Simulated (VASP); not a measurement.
**Bi8HCl8O8 (a cell with a defect): single point with PBEsol**

Crystal: Bi8HCl8O8 (a cell with a defect).

```xyz
25
Lattice="7.7868 0.0000 0.0000 0.0000 7.7868 0.0000 0.0000 0.0000 7.4932" Properties=species:S:1:pos:R:3 pbc="T T T"
Bi   -0.1033    1.9241    6.4216
Bi    1.9355   -0.2644    1.1904
Bi   -0.0765    5.9578    6.1473
Bi    1.7502    3.7770    1.2243
Bi    3.9417    1.9995    6.1385
Bi    5.8169   -0.1700    1.2380
Bi    3.8472    5.7957    6.0959
Bi    5.9166    3.8612    1.1992
Cl    1.9634    0.1788    4.9058
Cl    0.2210    1.6342    3.0611
Cl    2.2245    4.1558    4.6517
Cl   -0.0092    5.8929    2.4958
Cl    6.0501   -0.0885    4.8485
Cl    3.8656    1.9385    3.0144
Cl    5.9895    3.9724    4.4677
Cl    4.0652    5.7992    2.8645
O    -0.1423    0.1068    0.1351
O     2.1230    1.9958    0.2620
O    -0.1594    4.0365    0.0234
O     1.8322    5.8674   -0.0501
O     3.8779    0.0117   -0.0313
O     5.7056    1.9802    0.0918
O     3.8342    3.8775   -0.0125
O     5.9786    5.7439    0.0929
H     2.3123    0.7610    3.6049
```

- Program: VASP 6.6.1
- Task: single point
- Functional: PBEsol
- Potentials or basis: VASP PAW PBE potentials, release 64 (Bi_d, Cl, O, H)
- Cutoff: 520 eV
- k mesh: 1 × 1 × 1
- Occupations: fermi-dirac, width 0.05 eV
- Spin: no spin polarisation
- Dipole correction: no
- Charge: 1
- Further INCAR settings: LREAL = Auto; ALGO = Fast; EDIFF = 1e-06; NBANDS = 130; NELECT = 224.0

- Largest force: 3.131 eV/Å
- Band gap on the k mesh: 2.73 eV, direct

Forces in eV/Å, atoms in the order of the input:
```
Bi  -0.218  0.632 -0.595
Bi   0.730  1.862  1.062
Bi  -0.468 -1.089  0.108
Bi   1.533  1.086  1.011
Bi  -0.211  0.332  1.556
Bi  -1.505  0.553  1.248
Bi   0.352 -0.620  0.991
Bi  -2.475  0.333  1.888
Cl   0.407 -0.367 -0.546
Cl  -0.190  0.720 -1.014
Cl  -0.648 -0.231  0.649
Cl   0.127  0.018  0.469
Cl  -0.382  0.430  0.312
Cl  -0.637 -0.716 -0.109
Cl   0.096 -0.128  1.319
Cl  -0.305  0.590 -0.798
O    1.631 -0.507 -1.014
O   -1.194 -1.660 -1.803
O    2.177 -1.862 -1.159
O    0.441 -0.896 -1.159
O    0.084 -0.679 -0.562
O    0.922 -0.370 -1.086
O    0.417  0.985 -0.532
O   -1.113  1.129 -1.131
H    0.428  0.453  0.897
```

Levels at points of the mesh, in eV from the valence-band top:
| k point | band 108 | band 109 | band 110 | band 111 | band 112 | band 113 | band 114 | band 115 | band 116 | band 117 |
| --- | --- | --- | --- | --- | --- | --- | --- | --- | --- | --- |
| (0.00, 0.00, 0.00) | -0.39 | -0.35 | -0.18 | -0.05 | 0.00 | 2.73 | 2.99 | 3.28 | 3.55 | 3.64 |

Run time: 51 s on 1 thread of AMD EPYC 9R45 (Zen 5), on a shared host, peak memory 0.42 GiB.

Caveat: the cell carries a net charge on a neutralising background, which shifts energy and pressure; the cell is charged against a uniform background, so pressure and absolute levels hang on convention; the PAW data sets were made with another functional, which shifts forces and pressure a little; spin-orbit coupling is left out, which as a rule narrows the gap of such compounds by several tenths of an eV. Expect the measured gap to be larger: semilocal functionals such as PBEsol lack the derivative discontinuity.
